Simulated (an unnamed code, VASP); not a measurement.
# Cross-check of ZrN between VASP and the unnamed code, part 2 of 2

Wanted: the spread between two codes on one cell, functional and k mesh. The cell is taken from a series of runs on this material, whose earlier steps may have relaxed, scaled, displaced or heated it; both programs get it as it stands.

VASP 6.6.1 and the unnamed code.

So far: Set-up; the unnamed code: relaxation of cell and atoms, LDA; VASP: relaxation of cell and atoms, LDA; Comparison.

## (5) the unnamed code: zone-centre phonons, LDA

Level of this step: the unnamed code beside VASP: Kohn-Sham DFT, plane waves, LDA (unnamed code).

Second derivatives magnify differences that forces hide, and they need a tight electronic threshold.

The cell is taken from a series of runs on this material, whose earlier steps may have relaxed, scaled, displaced or heated it; both programs get it as it stands.

File input.yaml:

```yaml
crystal:
  lattice:
    - [0.0, 2.2631945441, 2.2631945441]
    - [2.2631945441, 0.0, 2.2631945441]
    - [2.2631945441, 2.2631945441, 0.0]
  atoms:
    - { symbol: Zr, position: [0.5, 0.5, 0.5] }
    - { symbol: "N", position: [0.0, 0.0, 0.0] }
kpoints:
  mp_grid: { grid: [12, 12, 12] }
hamiltonian:
  xc: lda
  pseudopotentials: { kind: nc, accuracy: standard }
scf:
  occupations: { method: gaussian, width: 0.27211 }
output:
  eigenvalues: true
basis:
  ecutwfc: 979.61
phonons:
  method: dfpt
```

On the command line:

```sh
> dft run input.yaml --threads 4 --pin off --max-ram 8192MiB --backend cpu --events-out ev --progress --plain --runs-dir out
```

The log of the run:

```text
[...]
Crystal: 2 atoms, lattice volume = 23.184 Å³
Basis set: ecut = 979.61 eV, 1639 PW (Γ), exchange–correlation on 72×72×72 points (8 copies of the dense FFT grid, shifted against one another)
Bands: 13, of which v1, the nominal top of the filled ones, is band 9 counted from 1 (8 counted from 0)
Symmetry: 48 space group operations
[...]
k mesh reduced under 8 symmetry operations, with k and −k counted as one. Each operation leaves every solved perturbation unchanged. A smaller set is not used because it would not reduce the number of displacements times k-points to solve
  ASR residual: 2.726e-4 → 0.000e0 eV/Å²; symmetrization residual: 4.140e-7 eV/Å²
  ASR residual per site (eV/Å²): 2.73e-4 1.33e-4
  Γ frequencies (cm⁻¹): 0.00 0.00 0.00 513.74 513.74 513.74
  non-analytic LO–TO correction: not included (Born effective charges unavailable; polar crystals: no LO–TO splitting at Γ)
[key lines of the parts left out:]
SCF converged after 8 iterations
Free energy (F): -1665.226375 eV
Fermi energy:    18.196548 eV
```

Wall time 9.7 s (4 threads of Intel Xeon at 2.70GHz, shared host); peak memory 0.66 GiB.

## (6) VASP: zone-centre phonons, LDA

The same cell, functional (in two slightly different forms), mesh and smearing now go to VASP, with its own data sets.

File INCAR:

```
SYSTEM = ZrN
PREC = Accurate
ENCUT = 600
EDIFF = 1E-08
NELM = 120
ISMEAR = 0
SIGMA = 0.27211
LREAL = .FALSE.
ALGO = Normal
GGA = CA
NBANDS = 14
LASPH = .TRUE.
LORBIT = 11
LWAVE = .FALSE.
LCHARG = .FALSE.
ISIF = 2
IBRION = 8
GGA_COMPAT = .FALSE.
KPAR = 2
```

File POSCAR:

```
ZrN
1.0
    0.0000000000      2.2631945441      2.2631945441
    2.2631945441      0.0000000000      2.2631945441
    2.2631945441      2.2631945441      0.0000000000
Zr N
1 1
Direct
    0.5000000000      0.5000000000      0.5000000000
    0.0000000000      0.0000000000      0.0000000000
```

File KPOINTS:

```
Automatic mesh
0
Gamma
12 12 12
0 0 0
```

Potentials, in the order of the species: Zr_sv and N (LDA family, release 64).

On the command line:

```sh
> mpirun -np 2 vasp_std
```

The log of the run:

```text
[... set-up lines as in an earlier step ...]
 entering main loop
       N       E                     dE             d eps       ncg     rms          rms(c)
DAV:   1     0.124885001250E+03    0.12489E+03   -0.97946E+03  2024   0.133E+03
DAV:   2    -0.187688201369E+02   -0.14365E+03   -0.13449E+03  2556   0.344E+02
DAV:   3    -0.257533810171E+02   -0.69846E+01   -0.69239E+01  3120   0.689E+01
DAV:   4    -0.258624989178E+02   -0.10912E+00   -0.10904E+00  2486   0.629E+00
[...]
DAV:  13    -0.224344732751E+02    0.93645E-07   -0.55051E-07  2406   0.731E-03    0.276E-03
DAV:  14    -0.224344732542E+02    0.20918E-07   -0.45629E-08  2220   0.190E-03    0.370E-04
DAV:  15    -0.224344732536E+02    0.58321E-09   -0.15959E-09  1194   0.428E-04
   1 F= -.22434473E+02 E0= -.22425095E+02  d E =-.187562E-01
 Linear response reoptimize wavefunctions to high precision
DAV:   1    -0.224344732536E+02   -0.47748E-11   -0.54102E-10  1434   0.241E-04
 Linear response DOF=           2
 Linear response progress:
  Degree of freedom:   1/  2
[...]
RMM:  14    -0.624327715490E+00   -0.62107E-06   -0.35928E-06 11130   0.848E-04    0.814E-05
RMM:  15    -0.624328383556E+00   -0.66807E-06   -0.29937E-06 11090   0.649E-04    0.750E-05
RMM:  16    -0.624331036820E+00   -0.26533E-05   -0.25557E-06  9842   0.587E-04    0.873E-05
 first order change of Fermi-energy   0.73410E-04
 force on displaced ion       1 direction 1 : -11.930   0.000   0.000
 Linear response progress:
  Degree of freedom:   2/  2
       N       E                     dE             d eps       ncg     rms          rms(c)
RMM:   1    -0.237927019034E+00   -0.23793E+00    0.32630E-02 10214   0.268E+00
RMM:   2    -0.226916201987E+00    0.11011E-01   -0.58115E-03  8424   0.515E-01    0.131E-01
RMM:   3    -0.228078718443E+00   -0.11625E-02   -0.22516E-03  8525   0.217E-01    0.670E-02
RMM:   4    -0.229465392747E+00   -0.13867E-02   -0.65552E-04  8184   0.142E-01    0.184E-02
[...]
RMM:  13    -0.229580756395E+00    0.14101E-07   -0.18005E-07 10795   0.985E-05    0.609E-06
RMM:  14    -0.229580774883E+00   -0.18488E-07   -0.26748E-07 10690   0.515E-05    0.607E-06
RMM:  15    -0.229580776908E+00   -0.20245E-08   -0.83881E-08 10413   0.288E-05    0.258E-06
 first order change of Fermi-energy   0.26339E-05
 force on displaced ion       2 direction 1 : -11.925   0.000   0.000
 Linear response finished
```

From OUTCAR (step 6):

```text
  Total        0.0580692      0.0580692      0.0580692     -0.0000000      0.0000000      0.0000000
  in kB        4.0129208      4.0129208      4.0129208     -0.0000000      0.0000000      0.0000000
  external PRESSURE =       4.0129208 kB  Pullay stress =       0.0000000 kB

 POSITION                                       TOTAL-FORCE (eV/Angst)
 -----------------------------------------------------------------------------------
      2.26319      2.26319      2.26319        -0.000000      0.000000      0.000000
      0.00000      0.00000      0.00000         0.000000     -0.000000     -0.000000
 -----------------------------------------------------------------------------------
    total drift:                                0.000000      0.000000      0.000000

[... 2 further parts left out ...]
```

## (7) Side by side

The two programs side by side:

| quantity | unnamed code | VASP | difference |
| --- | --- | --- | --- |
| optical mode 1 to 3 (cm⁻¹) | 513.7 | 516.9 | -0.61 % |

Modes are paired by rising frequency, not by their patterns, so a pair may set unlike modes beside each other; they are those without the splitting of longitudinal modes.

## (8) Outcome

```
difference in volume (relaxation of cell and atoms, LDA)                                                          : -0.14 %
r.m.s. difference of the optical zone-centre modes, each program's sorted by frequency (zone-centre phonons, LDA) : 3.2 cm⁻¹
difference in optical mode 1 to 3 (zone-centre phonons, LDA)                                                      : -0.6 %
```

In words: The difference in volume is -0.14 % (relaxation of cell and atoms, LDA), within the 1.2 % picked in this series as the mark of a large difference, as far as the stopping tolerances let one tell. Among the rows given in per cent, the largest difference of the zone-centre phonons, LDA pair is in optical mode 1 to 3, -0.6 %. How closely two codes agree says nothing of how well the functional describes the real material.

[Lines on the potential files, build, host, timing and source positions are cut from VASP's logs without a mark.]

[Logs are printed without paths, hosts, clocks, repeated set-up lines and the standing remarks that a program may print on its own settings, such as how far it seeks lower states.]

[Hosts, paths, dates, database ids (printed as entryN), source tags and the programs' standing remarks are cut or masked in the printed files.]

[VASP runs that did not converge can be left out without a line of their own.]
